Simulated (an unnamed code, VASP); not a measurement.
## ZrO2 in two plane-wave programs

Wanted: the spread between two codes on one cell, functional and k mesh. The cell is taken from a series of runs on this material, whose earlier steps may have relaxed, scaled, displaced or heated it; both programs get it as it stands.

Method: plane waves, with VASP 6.6.1 beside it; PBEsol, in the unnamed code.

**1. Set-up**

Symmetry: P4_2/nmc, No. 137, tetragonal system. Conventional cell: a = 3.584 Å, b = 3.584 Å, c = 5.179 Å, α = 90.00°, β = 90.00°, γ = 90.00°. Zr has 8 O at 2.07 to 2.37 Å nearest. O has 4 Zr at 2.07 to 2.37 Å nearest. Farther neighbours and most contacts between anions are not listed.

**2. VASP: dielectric response, PBEsol, pair 1**

The response to a field tests empty states and converges slowly with the mesh.

Lines of VASP's logs that name or quote its potential files are left out.

The input, INCAR:

```
SYSTEM = ZrO2
PREC = Accurate
ENCUT = 520
EDIFF = 1E-08
NELM = 120
ISMEAR = 0
SIGMA = 0.01
LREAL = .FALSE.
ALGO = Normal
GGA = PS
NBANDS = 30
LASPH = .TRUE.
LORBIT = 11
LWAVE = .FALSE.
LCHARG = .FALSE.
ISIF = 2
LEPSILON = .TRUE.
GGA_COMPAT = .FALSE.
EFERMI = MIDGAP
KPAR = 2
```

The input, POSCAR:

```
ZrO2
1.0
    3.5844592013      0.0000000000      0.0000000000
    0.0000000000      3.5844592013      0.0000000000
    0.0000000000      0.0000000000      5.1787172435
Zr O
2 4
Direct
    0.0000000000      0.0000000000      0.0000000000
    0.5000000000      0.5000000000      0.5000000000
    0.0000000000      0.5000000000      0.2011593480
    0.0000000000      0.5000000000      0.7011593480
    0.5000000000      0.0000000000      0.2988406520
    0.5000000000      0.0000000000      0.7988406520
```

The input, KPOINTS:

```
Automatic mesh
0
Gamma
6 6 5
0 0 0
```

PAW data sets: Zr_sv and O (PBE family, release 64).

Launch:

```
$ mpirun -np 2 vasp_std
```

Numbers of over 12 decimals in the logs are rounded to 6 here.

What it wrote:

```text
[banner, memory and clock lines left out]
running    2 mpi-ranks, on    1 nodes
 distrk:  each k-point on    1 cores,    2 groups
 distr:  one band on    1 cores,    1 groups

 POSCAR found type information on POSCAR ZrO
 POSCAR found :  2 types and       6 ions
|                                                                             |
|               ----> ADVICE to this user running VASP <----                  |
|                                                                             |
|     You enforced a specific xc type in the INCAR file but a different       |
|     [... a line on the potential file left out ...]
|     I HOPE YOU KNOW WHAT YOU ARE DOING!                                     |
|                                                                             |

 LDA part: xc-table for (Slater+PW92), standard interpolation
 POSCAR, INCAR and KPOINTS ok, starting setup
 FFT: planning ... GRIDC
 FFT: planning ... GRID_SOFT
 FFT: planning ... GRID
 WAVECAR not read
 entering main loop
       N       E                     dE             d eps       ncg     rms          rms(c)
DAV:   1     0.438227584299E+03    0.43823E+03   -0.27787E+04  1800   0.165E+03
DAV:   2    -0.412549459252E+02   -0.47948E+03   -0.46096E+03  2384   0.436E+02
DAV:   3    -0.696941631390E+02   -0.28439E+02   -0.28306E+02  2634   0.102E+02
DAV:   4    -0.711755937084E+02   -0.14814E+01   -0.14797E+01  2666   0.185E+01
DAV:   5    -0.712080428973E+02   -0.32449E-01   -0.32446E-01  2322   0.249E+00    0.376E+01
DAV:   6    -0.600319373310E+02    0.11176E+02   -0.58220E+01  2134   0.481E+01    0.163E+01
DAV:   7    -0.600286764024E+02    0.32609E-02   -0.40579E+00  2580   0.117E+01    0.904E+00
DAV:   8    -0.599780666931E+02    0.50610E-01   -0.38622E-01  2168   0.455E+00    0.822E-01
DAV:   9    -0.599734090885E+02    0.46576E-02   -0.80682E-02  2324   0.150E+00    0.522E-01
DAV:  10    -0.599735794918E+02   -0.17040E-03   -0.19439E-02  2132   0.106E+00    0.280E-01
DAV:  11    -0.599734455666E+02    0.13393E-03   -0.35904E-03  2138   0.433E-01    0.157E-01
DAV:  12    -0.599733567697E+02    0.88797E-04   -0.42052E-04  2094   0.142E-01    0.178E-02
DAV:  13    -0.599733600866E+02   -0.33169E-05   -0.38511E-05  2570   0.393E-02    0.122E-02
DAV:  14    -0.599733601826E+02   -0.96056E-07   -0.76176E-07  2146   0.526E-03    0.400E-03
DAV:  15    -0.599733601355E+02    0.47135E-07   -0.15109E-07  2332   0.242E-03    0.428E-04
DAV:  16    -0.599733601468E+02   -0.11296E-07   -0.98768E-09  1344   0.623E-04    0.256E-04
DAV:  17    -0.599733601305E+02    0.16268E-07   -0.93597E-09  1296   0.596E-04    0.762E-05
DAV:  18    -0.599733601345E+02   -0.39772E-08   -0.26018E-09  1230   0.343E-04
   1 F= -.59973360E+02 E0= -.59973360E+02  d E =0.000000E+00
 Linear response reoptimize wavefunctions to high precision
DAV:   1    -0.599733601331E+02    0.13870E-08   -0.79849E-10  1290   0.147E-04
DAV:   2    -0.599733601330E+02    0.12642E-09   -0.40237E-10  1230   0.986E-05
DAV:   3    -0.599733601330E+02   -0.69122E-10   -0.22371E-10  1188   0.673E-05
 Linear response G [H, r] |phi>, progress :
  Direction:   1
       N       E                     dE             d eps       ncg     rms
RMM:   1    -0.187195622806E+03   -0.18720E+03    0.13475E+03  3979   0.190E+02
RMM:   2    -0.185136316417E+03    0.20593E+01   -0.61551E+01  3360   0.372E+01
RMM:   3    -0.188520527814E+03   -0.33842E+01   -0.19529E+01  4102   0.129E+01
RMM:   4    -0.189034772009E+03   -0.51424E+00   -0.31747E+00  4293   0.523E+00
RMM:   5    -0.189132668599E+03   -0.97897E-01   -0.54695E-01  4386   0.195E+00
RMM:   6    -0.189148531462E+03   -0.15863E-01   -0.11009E-01  4389   0.825E-01
RMM:   7    -0.189151859564E+03   -0.33281E-02   -0.22712E-02  4411   0.365E-01
RMM:   8    -0.189152449068E+03   -0.58950E-03   -0.82746E-03  4494   0.176E-01
RMM:   9    -0.189152640507E+03   -0.19144E-03   -0.78175E-03  4475   0.915E-02
RMM:  10    -0.189152677712E+03   -0.37206E-04   -0.28129E-03  4510   0.499E-02
RMM:  11    -0.189152695041E+03   -0.17329E-04   -0.19509E-03  4410   0.281E-02
RMM:  12    -0.189152703338E+03   -0.82962E-05   -0.10267E-03  4333   0.165E-02
RMM:  13    -0.189152707982E+03   -0.46445E-05   -0.56299E-04  4276   0.101E-02
RMM:  14    -0.189152710746E+03   -0.27635E-05   -0.33188E-04  4165   0.658E-03
RMM:  15    -0.189152711779E+03   -0.10337E-05   -0.25556E-04  4077   0.459E-03
RMM:  16    -0.189152712307E+03   -0.52783E-06   -0.15351E-04  3968   0.345E-03
RMM:  17    -0.189152712399E+03   -0.91791E-07   -0.12035E-04  3878   0.281E-03
RMM:  18    -0.189152712163E+03    0.23572E-06   -0.68595E-05  3744   0.244E-03
RMM:  19    -0.189152711890E+03    0.27325E-06   -0.37228E-05  3604   0.222E-03
RMM:  20    -0.189152712209E+03   -0.31873E-06   -0.52247E-05  3449   0.210E-03
RMM:  21    -0.189152711859E+03    0.34941E-06   -0.36255E-05  3308   0.202E-03
[...]
RMM:   8    -0.895984701812E+00   -0.33383E-05   -0.10933E-04  3734   0.727E-03
RMM:   9    -0.895986076431E+00   -0.13746E-05   -0.69516E-05  3696   0.394E-03
RMM:  10    -0.895986668304E+00   -0.59187E-06   -0.41909E-05  3661   0.228E-03
RMM:  11    -0.895986970725E+00   -0.30242E-06   -0.25740E-05  3542   0.136E-03
RMM:  12    -0.895987122159E+00   -0.15143E-06   -0.14489E-05  3279   0.876E-04
[...]
dielectric tensor                  component  3 :    -0.129     0.090     5.386
 Linear response to external field, progress :
  Direction:   1
       N       E                     dE             d eps       ncg     rms          rms(c)
RMM:   1    -0.863684644460E+00   -0.86368E+00   -0.35726E+00  6106   0.477E+00
RMM:   2    -0.903068482425E+00   -0.39384E-01   -0.83864E-02  5833   0.108E+00    0.139E+00
RMM:   3    -0.892338564633E+00    0.10730E-01   -0.39421E-02  5386   0.107E+00    0.786E-01
RMM:   4    -0.916735306108E+00   -0.24397E-01   -0.20563E-02  5407   0.999E-01    0.182E-01
RMM:   5    -0.926665843648E+00   -0.99305E-02   -0.97307E-03  6283   0.371E-01    0.459E-02
RMM:   6    -0.928269970935E+00   -0.16041E-02   -0.18613E-03  6521   0.153E-01    0.354E-02
RMM:   7    -0.929055814182E+00   -0.78584E-03   -0.68128E-04  6490   0.762E-02    0.166E-02
RMM:   8    -0.929425839231E+00   -0.37003E-03   -0.25715E-04  6645   0.395E-02    0.204E-03
RMM:   9    -0.929432735369E+00   -0.68961E-05   -0.15087E-04  6773   0.195E-02    0.327E-03
RMM:  10    -0.929475215057E+00   -0.42480E-04   -0.81693E-05  7022   0.104E-02    0.175E-03
RMM:  11    -0.929497333051E+00   -0.22118E-04   -0.50574E-05  6972   0.573E-03    0.317E-04
RMM:  12    -0.929498596394E+00   -0.12633E-05   -0.29083E-05  6896   0.296E-03    0.551E-04
RMM:  13    -0.929503800711E+00   -0.52043E-05   -0.18959E-05  6800   0.183E-03    0.236E-04
RMM:  14    -0.929506085364E+00   -0.22847E-05   -0.12041E-05  6858   0.106E-03    0.127E-04
RMM:  15    -0.929506392503E+00   -0.30714E-06   -0.79121E-06  6507   0.657E-04    0.125E-04
RMM:  16    -0.929508570284E+00   -0.21778E-05   -0.52304E-06  6136   0.496E-04    0.559E-05
RMM:  17    -0.929507995101E+00    0.57518E-06   -0.35830E-06  5438   0.333E-04    0.845E-06
 change of polarisation eV/A/(eV/A) component  1 :     1.761    -0.028    -0.044
 dielectric tensor                  component  1 :     5.789    -0.075    -0.119
 Linear response to external field, progress :
  Direction:   2
       N       E                     dE             d eps       ncg     rms          rms(c)
RMM:   1    -0.863684778321E+00   -0.86368E+00   -0.35726E+00  6106   0.477E+00
RMM:   2    -0.903068684372E+00   -0.39384E-01   -0.83858E-02  5833   0.108E+00    0.139E+00
RMM:   3    -0.892338636564E+00    0.10730E-01   -0.39416E-02  5382   0.107E+00    0.786E-01
RMM:   4    -0.916736437396E+00   -0.24398E-01   -0.20573E-02  5408   0.999E-01    0.182E-01
RMM:   5    -0.926666452691E+00   -0.99300E-02   -0.97299E-03  6283   0.371E-01    0.459E-02
RMM:   6    -0.928270784120E+00   -0.16043E-02   -0.18620E-03  6518   0.153E-01    0.354E-02
RMM:   7    -0.929056606497E+00   -0.78582E-03   -0.70372E-04  6494   0.762E-02    0.166E-02
RMM:   8    -0.929426150659E+00   -0.36954E-03   -0.28427E-04  6650   0.394E-02    0.203E-03
RMM:   9    -0.929432512472E+00   -0.63618E-05   -0.17191E-04  6774   0.196E-02    0.335E-03
RMM:  10    -0.929474019491E+00   -0.41507E-04   -0.87651E-05  7041   0.104E-02    0.186E-03
RMM:  11    -0.929496505491E+00   -0.22486E-04   -0.53927E-05  6960   0.574E-03    0.338E-04
RMM:  12    -0.929499505136E+00   -0.29996E-05   -0.29850E-05  6903   0.296E-03    0.499E-04
RMM:  13    -0.929504100617E+00   -0.45955E-05   -0.19640E-05  6845   0.182E-03    0.231E-04
RMM:  14    -0.929506573958E+00   -0.24733E-05   -0.10632E-05  6779   0.107E-03    0.102E-04
RMM:  15    -0.929506470636E+00    0.10332E-06   -0.72325E-06  6506   0.677E-04    0.134E-04
RMM:  16    -0.929508317077E+00   -0.18464E-05   -0.41498E-06  6169   0.496E-04    0.247E-05
RMM:  17    -0.929508106992E+00    0.21008E-06   -0.28264E-06  5243   0.333E-04    0.120E-05
RMM:  18    -0.929508275915E+00   -0.16892E-06   -0.16541E-06  4523   0.258E-04    0.121E-05
RMM:  19    -0.929508400525E+00   -0.12461E-06   -0.11720E-06  4111   0.218E-04    0.122E-05
RMM:  20    -0.929508190073E+00    0.21045E-06   -0.73008E-07  3862   0.191E-04    0.278E-05
RMM:  21    -0.929508623693E+00   -0.43362E-06   -0.55634E-07  3992   0.179E-04    0.905E-06
 change of polarisation eV/A/(eV/A) component  2 :    -0.028     1.761    -0.007
 dielectric tensor                  component  2 :    -0.075     5.789    -0.019
 Linear response to external field, progress :
  Direction:   3
       N       E                     dE             d eps       ncg     rms          rms(c)
RMM:   1    -0.774713178569E+00   -0.77471E+00   -0.30452E+00  3819   0.464E+00
RMM:   2    -0.799723474386E+00   -0.25010E-01   -0.77940E-02  3638   0.107E+00    0.149E+00
RMM:   3    -0.776321126825E+00    0.23402E-01   -0.11336E-01  3146   0.176E+00    0.794E-01
RMM:   4    -0.785422620424E+00   -0.91015E-02   -0.21423E-02  3513   0.820E-01    0.409E-01
RMM:   5    -0.804293156460E+00   -0.18871E-01   -0.11164E-02  3687   0.527E-01    0.117E-01
RMM:   6    -0.809839989935E+00   -0.55468E-02   -0.33731E-03  3787   0.252E-01    0.449E-02
RMM:   7    -0.810587292694E+00   -0.74730E-03   -0.11446E-03  3890   0.136E-01    0.223E-02
RMM:   8    -0.811144940894E+00   -0.55765E-03   -0.33013E-04  4030   0.738E-02    0.915E-03
RMM:   9    -0.811035814744E+00    0.10913E-03   -0.14962E-04  4050   0.395E-02    0.668E-03
RMM:  10    -0.811159215809E+00   -0.12340E-03   -0.38488E-05  4327   0.209E-02    0.179E-03
RMM:  11    -0.811145317421E+00    0.13898E-04   -0.37458E-05  4351   0.101E-02    0.237E-03
RMM:  12    -0.811167825765E+00   -0.22508E-04   -0.19109E-05  4294   0.588E-03    0.854E-04
RMM:  13    -0.811171218366E+00   -0.33926E-05   -0.32891E-05  4297   0.344E-03    0.692E-04
RMM:  14    -0.811174797355E+00   -0.35790E-05   -0.20350E-05  4459   0.205E-03    0.535E-04
RMM:  15    -0.811183533762E+00   -0.87364E-05   -0.10723E-05  4143   0.142E-03    0.193E-04
RMM:  16    -0.811180468532E+00    0.30652E-05   -0.47841E-06  4297   0.878E-04    0.952E-05
RMM:  17    -0.811180870212E+00   -0.40168E-06   -0.54618E-06  3838   0.573E-04    0.122E-04
RMM:  18    -0.811181593858E+00   -0.72365E-06   -0.12634E-06  3692   0.426E-04    0.538E-05
RMM:  19    -0.811181688228E+00   -0.94370E-07   -0.19438E-06  3013   0.315E-04    0.620E-05
RMM:  20    -0.811182029406E+00   -0.34118E-06   -0.33486E-07  3294   0.271E-04    0.216E-05
RMM:  21    -0.811182482319E+00   -0.45291E-06   -0.95464E-07  2820   0.222E-04    0.567E-06
 change of polarisation eV/A/(eV/A) component  3 :    -0.047     0.033     1.534
 dielectric tensor                  component  3 :    -0.129     0.090     5.172
 Born effective charges drift removed
```

Hardware: 2 MPI ranks of Intel Xeon Platinum 8488C (Sapphire Rapids), shared host.

Parts of OUTCAR (step 2):

```text
ion  position               nearest neighbor table
   1  0.000  0.000  0.000-   3 2.07   6 2.07   3 2.07   6 2.07   5 2.37   4 2.37   5 2.37   4 2.37
                             2 3.62   2 3.62   2 3.62   2 3.62   2 3.62   2 3.62   2 3.62   2 3.62
   2  0.500  0.500  0.500-   4 2.07   5 2.07   5 2.07   4 2.07   3 2.37   6 2.37   3 2.37   6 2.37
                             1 3.62   1 3.62   1 3.62   1 3.62   1 3.62   1 3.62   1 3.62   1 3.62
   3  0.000  0.500  0.201-   1 2.07   1 2.07   2 2.37   2 2.37
   4  0.000  0.500  0.701-   2 2.07   2 2.07   1 2.37   1 2.37
   5  0.500  0.000  0.299-   2 2.07   2 2.07   1 2.37   1 2.37
   6  0.500  0.000  0.799-   1 2.07   1 2.07   2 2.37   2 2.37

  LATTYP: Found a simple tetragonal cell.
 ALAT       =     3.5844592013
 C/A-ratio  =     1.4447694764

 Subroutine GETGRP returns: Found 16 space group operations
 (whereof  8 operations were pure point group operations)

The static configuration has the point symmetry D_2d.
 The point group associated with its full space group is D_4h.

 Found     30 irreducible k-points:

   k-points           NKPTS =     30   k-points in BZ     NKDIM =     30   number of bands    NBANDS=     30

   dimension x,y,z NGX =    28 NGY =   28 NGZ =   40
   dimension x,y,z NGXF=    56 NGYF=   56 NGZF=   80

   ENCUT  =  520.0 eV  38.22 Ry    6.18 a.u.   6.66  6.66  9.63*2*pi/ulx,y,z

   NELECT =      48.0000    total number of electrons

 k-points in reciprocal lattice and weights: Automatic mesh
   0.00000000  0.00000000  0.00000000       0.006
   0.16666667  0.00000000  0.00000000       0.022
   0.33333333  0.00000000  0.00000000       0.022
   0.50000000  0.00000000  0.00000000       0.011
   0.16666667  0.16666667  0.00000000       0.022
   0.33333333  0.16666667  0.00000000       0.044
   0.50000000  0.16666667  0.00000000       0.022
   0.33333333  0.33333333  0.00000000       0.022
   0.50000000  0.33333333  0.00000000       0.022
[...]
0.50000000  0.33333333  0.40000000       0.044
   0.50000000  0.50000000  0.40000000       0.011

 average (electrostatic) potential at core
       1 -75.5829       2 -75.5829       3 -66.8201       4 -66.8201       5 -66.8201
       6 -66.8201

  Total        0.2401620      0.2401620      0.1682697      0.0000000      0.0000000      0.0000000
  in kB        5.7828957      5.7828957      4.0517918      0.0000000      0.0000000      0.0000000
  external PRESSURE =       5.2058611 kB  Pullay stress =       0.0000000 kB

  energy-cutoff  :      520.00
  volume of cell :       66.54
      direct lattice vectors                 reciprocal lattice vectors
     3.584459201  0.000000000  0.000000000     0.278982112  0.000000000  0.000000000
     0.000000000  3.584459201  0.000000000     0.000000000  0.278982112  0.000000000
     0.000000000  0.000000000  5.178717244     0.000000000  0.000000000  0.193098011

 POSITION                                       TOTAL-FORCE (eV/Angst)
 -----------------------------------------------------------------------------------
      0.00000      0.00000      0.00000        -0.000000      0.000000      0.000000
      1.79223      1.79223      2.58936        -0.000000     -0.000000      0.000000
      0.00000      1.79223      1.04175        -0.000000      0.000000      0.029962
      0.00000      1.79223      3.63111         0.000000      0.000000      0.029962
      1.79223      0.00000      1.54761         0.000000      0.000000     -0.029962
      1.79223      0.00000      4.13697        -0.000000      0.000000     -0.029962
 -----------------------------------------------------------------------------------
    total drift:                                0.000000      0.000000      0.000000

 MACROSCOPIC STATIC DIELECTRIC TENSOR (including local field effects in DFT)
 ------------------------------------------------------
           5.789240     0.000000     0.000000
           0.000000     5.789240     0.000000
           0.000000     0.000000     5.171515
 ------------------------------------------------------

 PIEZOELECTRIC TENSOR (including local field effects)  for field in x, y, z        (C/m^2)
          XX          YY          ZZ          XY          YZ          ZX
  --------------------------------------------------------------------------------
  x     0.00000     0.00000     0.00000     0.00000     0.00000     0.00000
  y    -0.00000    -0.00000    -0.00000     0.00000     0.00000     0.00000
  z     0.00000     0.00000     0.00000     0.00000     0.00000     0.00000

 BORN EFFECTIVE CHARGES (including local field effects) (in |e|, cummulative output)
 ---------------------------------------------------------------------------------
 ion    1
    1     5.76056     0.00000     0.00000
    2     0.00000     5.76056     0.00000
    3     0.00000     0.00000     4.95475
 ion    2
    1     5.76056     0.00000    -0.00000
    2     0.00000     5.76056     0.00000
    3     0.00000     0.00000     4.95475
 ion    3
    1    -2.11341     0.00000     0.00000
    2     0.00000    -3.64716     0.00000
    3     0.00000     0.00000    -2.47738
 ion    4
    1    -3.64716     0.00000     0.00000
    2     0.00000    -2.11341     0.00000
    3     0.00000     0.00000    -2.47738
 ion    5
    1    -2.11341     0.00000     0.00000
    2     0.00000    -3.64716     0.00000
    3     0.00000     0.00000    -2.47738
 ion    6
    1    -3.64716     0.00000     0.00000
    2     0.00000    -2.11341     0.00000
    3     0.00000     0.00000    -2.47738
```

(Continued in part 2 of 2.)

[Lines on the potential files, build, host, timing and source positions are cut from VASP's logs without a mark.]

[Logs are printed without paths, hosts, clocks, repeated set-up lines and the standing remarks that a program may print on its own settings, such as how far it seeks lower states.]

[Hosts, paths, dates, database ids (printed as entryN), source tags and the programs' standing remarks are cut or masked in the printed files.]

[VASP runs that did not converge can be left out without a line of their own.]
